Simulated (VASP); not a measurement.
# TaN: relaxation of the cell

TaN, Fm-3m (no. 225), 2 atoms in the cell. PBE; PAW potentials Ta_pv, N (PBE set).

## Input

INCAR.step1:
```
SYSTEM = TaN
PREC = Accurate
ENCUT = 720
EDIFF = 1E-8
ISMEAR = 1
SIGMA = 0.2
LREAL = .False.
LASPH = .True.
ALGO = Normal
NELM = 120
LWAVE = .False.
LCHARG = .False.
GGA = PE
IBRION = 2
ISIF = 3
NSW = 60
EDIFFG = -0.005
KPAR = 2
```

INCAR.step2, as INCAR.step1 but for:
```
- IBRION = 2
- EDIFFG = -0.005
+ IBRION = 1
+ EDIFFG = -0.001
```

KPOINTS:
```
k-points
0
Gamma
  16 16 16
```

POSCAR.step1:
```
TaN
1.0
    0.0000000000      2.2113230000      2.2113230000
    2.2113230000      0.0000000000      2.2113230000
    2.2113230000      2.2113230000      0.0000000000
Ta N
1 1
Direct
    0.5000000000      0.5000000000      0.5000000000
    0.0000000000      0.0000000000      0.0000000000
```

Commands (each step's output is kept before the next begins):
```
cat potpaw_PBE.64/Ta_pv/POTCAR potpaw_PBE.64/N/POTCAR > POTCAR
cp INCAR.step1 INCAR
cp POSCAR.step1 POSCAR
mpirun -np 2 vasp_std > vasp.out
cp CONTCAR POSCAR
cp INCAR.step2 INCAR
mpirun -np 2 vasp_std > vasp.out
```

## Result

- Volume (A^3): 21.593
- Pressure left (GPa): 0.01
- Ionic steps: 4
- SCF steps in all: 49

Ionic steps (each pass sets up its plane waves anew for its first cell):

| Pass | Step | Energy (eV) | Volume (A^3/atom) | Pressure (GPa) | SCF steps |
|---|---|---|---|---|---|
| 1 | 1 | -21.83100 | 10.8133 | -0.50 | 15 |
| 1 | 2 | -21.83080 | 10.7604 | 1.13 | 9 |
| 1 | 3 | -21.83105 | 10.7965 | 0.01 | 9 |
| 2 | 4 | -21.83102 | 10.7965 | 0.01 | 16 |

The volume after each pass is 10.7965, 10.7965 A^3/atom.

VASP 6.6.1 took 48 s on 2 cores (Intel Xeon 6975P-C (Granite Rapids)), a shared host.
